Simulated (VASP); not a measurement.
# CaMg3 (Pm-3m) in VASP: further runs

The runs below take CaMg3 through single point, with r2SCAN.

Everything below comes from runs of VASP 6.6.1. Logs are shortened: lines on timing, memory, paths and dates and some standing lists are left out, and cuts for length are marked.

## 1. The cell of the first run

It takes space group Pm-3m (No. 221, cubic). Conventional cell: a = 4.754 Å, b = 4.754 Å, c = 4.754 Å, α = 90.00°, β = 90.00°, γ = 90.00°. Ca (site symmetry m-3m) has 12 Mg at 3.36 Å within 4.4 Å. Mg (site symmetry 4/mmm) has 4 Ca at 3.36 Å and 8 Mg at 3.36 Å within 4.4 Å.

## 2. Single point, r2SCAN

POSCAR

```
CaMg3
1.0
    4.7539474300      0.0000000000      0.0000000000
    0.0000000000      4.7539474300      0.0000000000
    0.0000000000      0.0000000000      4.7539474300
Ca Mg
1 3
Direct
    0.0000000000      0.0000000000      0.0000000000
    0.5000000000      0.5000000000      0.0000000000
    0.5000000000      0.0000000000      0.5000000000
    0.0000000000      0.5000000000      0.5000000000
```

INCAR.step1

```
ALGO     = Normal         # electronic algorithm
EDIFF    = 1E-4           # SCF threshold, eV
ENCUT    = 520            # plane-wave cutoff, eV
GGA      = PE             # functional
ISMEAR   = 0              # smearing method
LASPH    = T              # aspherical terms in the spheres
LCHARG   = F              # write CHGCAR
LREAL    = F              # projectors in reciprocal space
LWAVE    = T              # write WAVECAR
NBANDS   = 16             # bands
NELM     = 80             # most SCF steps
PREC     = Accurate       # precision mode
SIGMA    = 0.1            # smearing width, eV
```

INCAR.step2

```
ALGO     = Normal         # electronic algorithm
EDIFF    = 1E-7           # SCF threshold, eV
ENCUT    = 520            # plane-wave cutoff, eV
ISIF     = 2              # what is computed and relaxed
ISMEAR   = 0              # smearing method
ISTART   = 1            
LASPH    = T              # aspherical terms in the spheres
LCHARG   = F              # write CHGCAR
LMIXTAU  = T            
LREAL    = F              # projectors in reciprocal space
LWAVE    = F              # write WAVECAR
METAGGA  = R2SCAN         # meta-GGA
NBANDS   = 16             # bands
NELM     = 80             # most SCF steps
PREC     = Accurate       # precision mode
SIGMA    = 0.1            # smearing width, eV
```

KPOINTS

```
k-points
0
Gamma
  1 1 1
```

Potentials or basis: VASP PAW PBE potentials, release 64 (Ca_sv, Mg).

Run with:

```
cat potpaw_PBE.64/Ca_sv/POTCAR potpaw_PBE.64/Mg/POTCAR > POTCAR
cp INCAR.step1 INCAR
mpirun -np 1 vasp_gam > vasp.out
cp INCAR.step2 INCAR
mpirun -np 1 vasp_gam > vasp.out
```

OUTCAR:

```text
EDIFF = 1E-7
   ENCUT = 520
   ISIF = 2
   ISMEAR = 0
   ISTART = 1
   LASPH = T
   LREAL = F
   METAGGA = R2SCAN
   NELM = 80
   PREC = Accurate

 ion  position               nearest neighbor table
   1  0.000  0.000  0.000-   2 3.36   3 3.36   4 3.36   3 3.36   4 3.36   2 3.36   4 3.36   4 3.36
                             2 3.36   3 3.36   3 3.36   2 3.36
   2  0.500  0.500  0.000-   1 3.36   3 3.36   4 3.36   3 3.36   4 3.36   1 3.36   3 3.36   3 3.36
                             1 3.36   4 3.36   4 3.36   1 3.36
   3  0.500  0.000  0.500-   1 3.36   2 3.36   4 3.36   1 3.36   2 3.36   2 3.36   4 3.36   2 3.36
                             1 3.36   4 3.36   1 3.36   4 3.36
   4  0.000  0.500  0.500-   1 3.36   2 3.36   3 3.36   1 3.36   2 3.36   1 3.36   3 3.36   1 3.36
                             2 3.36   3 3.36   2 3.36   3 3.36

  LATTYP: Found a simple cubic cell.
 ALAT       =     4.7539474300

  Lattice vectors:

 A1 = (   4.7539474300,   0.0000000000,   0.0000000000)
 A2 = (   0.0000000000,   4.7539474300,   0.0000000000)
 A3 = (   0.0000000000,   0.0000000000,   4.7539474300)

Analysis of symmetry for initial positions (statically):
=====================================================================
 Subroutine PRICEL returns:
 Original cell was already a primitive cell.

 Routine SETGRP: Setting up the symmetry group for a
 simple cubic supercell.

 Subroutine GETGRP returns: Found 48 space group operations
 (whereof 48 operations were pure point group operations)
 out of a pool of 48 trial point group operations.

The static configuration has the point symmetry O_h .

Analysis of symmetry for dynamics (positions and initial velocities):
=====================================================================
 Subroutine PRICEL returns:
 Original cell was already a primitive cell.

 Routine SETGRP: Setting up the symmetry group for a
 simple cubic supercell.

 Subroutine GETGRP returns: Found 48 space group operations
 (whereof 48 operations were pure point group operations)
 out of a pool of 48 trial point group operations.

The dynamic configuration has the point symmetry O_h .

 Subroutine INISYM returns: Found 48 space group operations
 (whereof 48 operations are pure point group operations),
 and found     1 'primitive' translations

----------------------------------------------------------------------------------------

                                     Primitive cell

  volume of cell :     107.4393

  direct lattice vectors                    reciprocal lattice vectors
     4.753947430  0.000000000  0.000000000     0.210351506  0.000000000  0.000000000
     0.000000000  4.753947430  0.000000000     0.000000000  0.210351506  0.000000000
     0.000000000  0.000000000  4.753947430     0.000000000  0.000000000  0.210351506

  length of vectors
     4.753947430  4.753947430  4.753947430     0.210351506  0.210351506  0.210351506

  position of ions in fractional coordinates (direct lattice)
     0.000000000  0.000000000  0.000000000
     0.500000000  0.500000000  0.000000000
     0.500000000  0.000000000  0.500000000
     0.000000000  0.500000000  0.500000000

  ion indices of the primitive-cell ions
   primitive index   ion index
                 1           1
                 2           2
                 3           3
                 4           4

----------------------------------------------------------------------------------------

 KPOINTS: k-points

Automatic generation of k-mesh.
 Grid dimensions read from file:
 generate k-points for:    1    1    1

 Generating k-lattice:

  Cartesian coordinates                     Fractional coordinates (reciprocal lattice)
     0.210351506  0.000000000  0.000000000     1.000000000  0.000000000  0.000000000
     0.000000000  0.210351506  0.000000000     0.000000000  1.000000000  0.000000000
     0.000000000  0.000000000  0.210351506     0.000000000  0.000000000  1.000000000

  Length of vectors
     0.210351506  0.210351506  0.210351506

  Shift w.r.t. Gamma in fractional coordinates (k-lattice)
     0.000000000  0.000000000  0.000000000

 Subroutine IBZKPT returns following result:
 ===========================================

 Found      1 irreducible k-points:

 Following reciprocal coordinates:
            Coordinates               Weight
  0.000000  0.000000  0.000000      1.000000
   k-points           NKPTS =      1   k-points in BZ     NKDIM =      1   number of bands    NBANDS=     16
   number of dos      NEDOS =    301   number of ions     NIONS =      4
   total plane-waves  NPLWV =  46656
   dimension x,y,z NGX =    36 NGY =   36 NGZ =   36
   dimension x,y,z NGXF=    72 NGYF=   72 NGZF=   72
   ions per type =               1   3
   NGX,Y,Z   is equivalent  to a cutoff of  12.59, 12.59, 12.59 a.u.
   NGXF,Y,Z  is equivalent  to a cutoff of  25.18, 25.18, 25.18 a.u.
 SYSTEM =  unknown system
   PREC   = accura    normal or accurate (medium, high low for compatibility)
   ISTART =      1    job   : 0-new  1-cont  2-samecut
   ICHARG =      0    charge: 1-file 2-atom 10-const
   ISPIN  =      1    spin polarized calculation?
   LNONCOLLINEAR =      F non collinear calculations
   LSORBIT =      F    spin-orbit coupling
   LASPH  =      T    aspherical Exc in radial PAW
   ENCUT  =  520.0 eV  38.22 Ry    6.18 a.u.   8.84  8.84  8.84*2*pi/ulx,y,z
   NELM   =     80;   NELMIN=  2; NELMDL=  0     # of ELM steps
   EDIFF  = 0.1E-06   stopping-criterion for ELM
   LREAL  =      F    real-space projection
   EDIFFG = 0.1E-05   stopping-criterion for IOM
   NSW    =      0    number of steps for IOM
   IBRION =     -1    ionic relax: 0-MD 1-quasi-New 2-CG
   NFREE  =      0    steps in history (QN), initial steepest desc. (CG)
   ISIF   =      2    stress and relaxation
   ISYM   =      2    0-nonsym 1-usesym 2-fastsym
   POTIM  = 0.5000    time-step for ionic-motion
   TEBEG  =    0.0;   TEEND  =   0.0 temperature during run
   PSTRESS=    0.0 pullay stress
   NELECT =      16.0000    total number of electrons
   NUPDOWN=      -1.0000    fix difference up-down
   EMIN   =  10.00;   EMAX   =-10.00  energy-range for DOS
   EFERMI =   0.00;   METHOD = LEGACY
   ISMEAR =     0;   SIGMA  =   0.10  broadening in eV -4-tet -1-fermi 0-gaus
   EFERMI_NEDOS =   21; number of points for ismear=-14 and -15
   IALGO  =     38    algorithm
   IMIX   =      4    mixing-type and parameters
     AMIX     =   0.40;   BMIX     =  1.00
     AMIX_MAG =   1.60;   BMIX_MAG =  1.00
  volume/ion in A,a.u.               =      26.86       181.26
  Fermi-wavevector in a.u.,A,eV,Ry     =   0.867748  1.639807 10.245012  0.752987
  Thomas-Fermi vector in A             =   1.986327
   LORBIT       =      0    0 simple, 1 ext, 2 COOP (PROOUT), +10 PAW based schemes
   METAGGA = R2SCAN    functional components
   LHFCALC =     F    Hartree Fock is set to
   AEXX    =    0.0000 exact exchange contribution
   IVDW    =     0    specifies the selected vdW correction
   LEPSILON=     F    determine dielectric tensor
   LRPA    =     F    only Hartree local field effects (RPA)
 non-spin polarized calculation
 Gauss-broadening in eV      SIGMA  =   0.10
  energy-cutoff  :      520.00
  volume of cell :      107.44
 maximum number of plane-waves:      1473
 NGX is ok and might be reduce to    36
   NGX = 17   NGY = 17   NGZ = 17

 number of electron      15.9999995 magnetization

 Free energy of the ion-electron system (eV)
  ---------------------------------------------------
  ext. energy  EPLUGINS =         0.00000000
  ---------------------------------------------------
  free energy    TOTEN  =       -13.60468454 eV

  energy without entropy =      -13.45039844  energy(sigma->0) =      -13.52754149

 E-fermi :   2.5880     XC(G=0):  -8.7093

 val. band max:        2.2954733909   @ k =   0.0000   0.0000   0.0000
 cond. band min:       2.6184933653   @ k =   0.0000   0.0000   0.0000
 fundamental gap:      0.3230199744
 Fermi energy:         2.5880386333

 k-point     1 :       0.0000    0.0000    0.0000
  band No.  band energies     occupation
      1     -39.3397      2.00000
      2     -19.5495      2.00000
      3     -19.5495      2.00000
      4     -19.5495      2.00000
      5      -3.9330      2.00000
      6       2.2955      1.99996
[... 8 lines left out ...]
     15       8.6248      0.00000
     16       8.6248      0.00000

------------------------ aborting loop because EDIFF is reached ----------------------------------------

  FORCE on cell =-STRESS in cart. coord.  units (eV):
  Direction    XX          YY          ZZ          XY          YZ          ZX
  --------------------------------------------------------------------------------------
  -------------------------------------------------------------------------------------
  Total        2.1347143      2.1347143      2.1347143     -0.0000000     -0.0000000      0.0000000
  in kB       31.8337077     31.8337077     31.8337077     -0.0000000     -0.0000000      0.0000000
  external PRESSURE =      31.8337077 kB  Pullay stress =       0.0000000 kB

 VOLUME and BASIS-vectors are now :
 -----------------------------------------------------------------------------
  energy-cutoff  :      520.00
  volume of cell :      107.44
      direct lattice vectors                 reciprocal lattice vectors
     4.753947430  0.000000000  0.000000000     0.210351506  0.000000000  0.000000000
     0.000000000  4.753947430  0.000000000     0.000000000  0.210351506  0.000000000
     0.000000000  0.000000000  4.753947430     0.000000000  0.000000000  0.210351506

 POSITION                                       TOTAL-FORCE (eV/Angst)
 -----------------------------------------------------------------------------------
      0.00000      0.00000      0.00000         0.000000      0.000000      0.000000
      2.37697      2.37697      0.00000         0.000000      0.000000      0.000000
      2.37697      0.00000      2.37697         0.000000      0.000000      0.000000
      0.00000      2.37697      2.37697         0.000000      0.000000      0.000000
 -----------------------------------------------------------------------------------
    total drift:                                0.000000     -0.000000     -0.000000

  FREE ENERGIE OF THE ION-ELECTRON SYSTEM (eV)
  ---------------------------------------------------
  free  energy   TOTEN  =       -13.6046845367 eV

  energy  without entropy=      -13.4503984442  energy(sigma->0) =      -13.52754149
```

Run time: 50 s. Hardware: 1 thread of Intel Xeon 8259CL, shared host; peak memory 0.21 GiB.

Results:

| Property | Result |
| --- | --- |
| Free energy | -13.6047 eV |
| Pressure | 3.2 GPa |
| Band gap on the k mesh | zero (filled and empty bands touch) |

Levels at points of the mesh, in eV from the Fermi level:
```tsv
k point	band 5	band 6	band 7	band 8	band 9	band 10
(0.00, 0.00, 0.00)	-6.52	-0.29	-0.29	0.03	0.03	0.03
```

Caveat: the k points lie up to 1.32 Å⁻¹ apart, too coarse for converged energies, forces and pressures; the PAW data sets were made with another functional, which shifts forces and pressure a little.

## 3. Single point, r2SCAN

POSCAR is that of step 2.

INCAR.step1

```
SYSTEM = CaMg3
PREC     = Accurate       ! precision mode
ENCUT    = 520            ! plane-wave cutoff, eV
ISMEAR   = 0              ! smearing method
SIGMA    = 0.1            ! smearing width, eV
LREAL    = .False.        ! projectors in reciprocal space
LASPH    = .True.         ! aspherical terms in the spheres
NELM     = 60             ! most SCF steps
NBANDS   = 16             ! bands
GGA      = PE             ! functional
ALGO     = Normal         ! electronic algorithm
EDIFF    = 1E-4           ! SCF threshold, eV
LWAVE    = .True.         ! write WAVECAR
LCHARG   = .False.        ! write CHGCAR
```

INCAR.step2

```
SYSTEM = CaMg3
PREC     = Accurate       ! precision mode
ENCUT    = 520            ! plane-wave cutoff, eV
EDIFF    = 1E-6           ! SCF threshold, eV
ISMEAR   = 0              ! smearing method
SIGMA    = 0.1            ! smearing width, eV
LREAL    = .False.        ! projectors in reciprocal space
LASPH    = .True.         ! aspherical terms in the spheres
NELM     = 60             ! most SCF steps
ALGO     = Normal         ! electronic algorithm
ISIF     = 2              ! what is computed and relaxed
LWAVE    = .False.        ! write WAVECAR
LCHARG   = .True.         ! write CHGCAR
METAGGA  = R2SCAN         ! meta-GGA
LMIXTAU  = .True.       
LELF     = .True.         ! ELF
LVHAR    = .True.       
NBANDS   = 16             ! bands
ISTART   = 1
```

KPOINTS

```
regular mesh
0
Gamma
  2 2 2
  0 0 0
```

Potentials or basis: VASP PAW PBE potentials, release 64 (Ca_sv, Mg).

Run with:

```
cat potpaw_PBE.64/Ca_sv/POTCAR potpaw_PBE.64/Mg/POTCAR > POTCAR
cp INCAR.step1 INCAR
mpirun -np 1 vasp_std > vasp.out
cp INCAR.step2 INCAR
mpirun -np 1 vasp_std > vasp.out
```

It took 55 s on 1 thread of Intel Xeon 8259CL, shared host; peak memory 0.22 GiB.

It converged, with:

- Free energy: -19.6031 eV
- Pressure: 0.3 GPa
- Band gap on the k mesh: zero (bands 8 and 9 overlap by 1.55 eV)

Levels at points of the mesh, in eV from the Fermi level:
| k point | band 7 | band 8 | band 9 | band 10 | band 11 | band 12 |
| --- | --- | --- | --- | --- | --- | --- |
| (0.00, 0.00, 0.00) | -0.72 | -0.17 | -0.17 | -0.17 | 1.86 | 2.54 |
| (0.50, 0.00, 0.00) | 0.05 | 0.12 | 0.12 | 1.91 | 1.91 | 2.13 |
| (0.50, 0.50, 0.00) | -3.24 | -2.59 | 1.05 | 1.05 | 2.54 | 2.66 |
| (0.50, 0.50, 0.50) | -2.23 | -2.10 | -1.43 | -1.43 | -1.43 | 1.08 |

Caveat: the k points lie up to 0.66 Å⁻¹ apart, too coarse for converged energies and pressures of a metal; the PAW data sets were made with another functional, which shifts forces and pressure a little.

The gap in the log of VASP goes by the Fermi energy; the results here count the filled bands.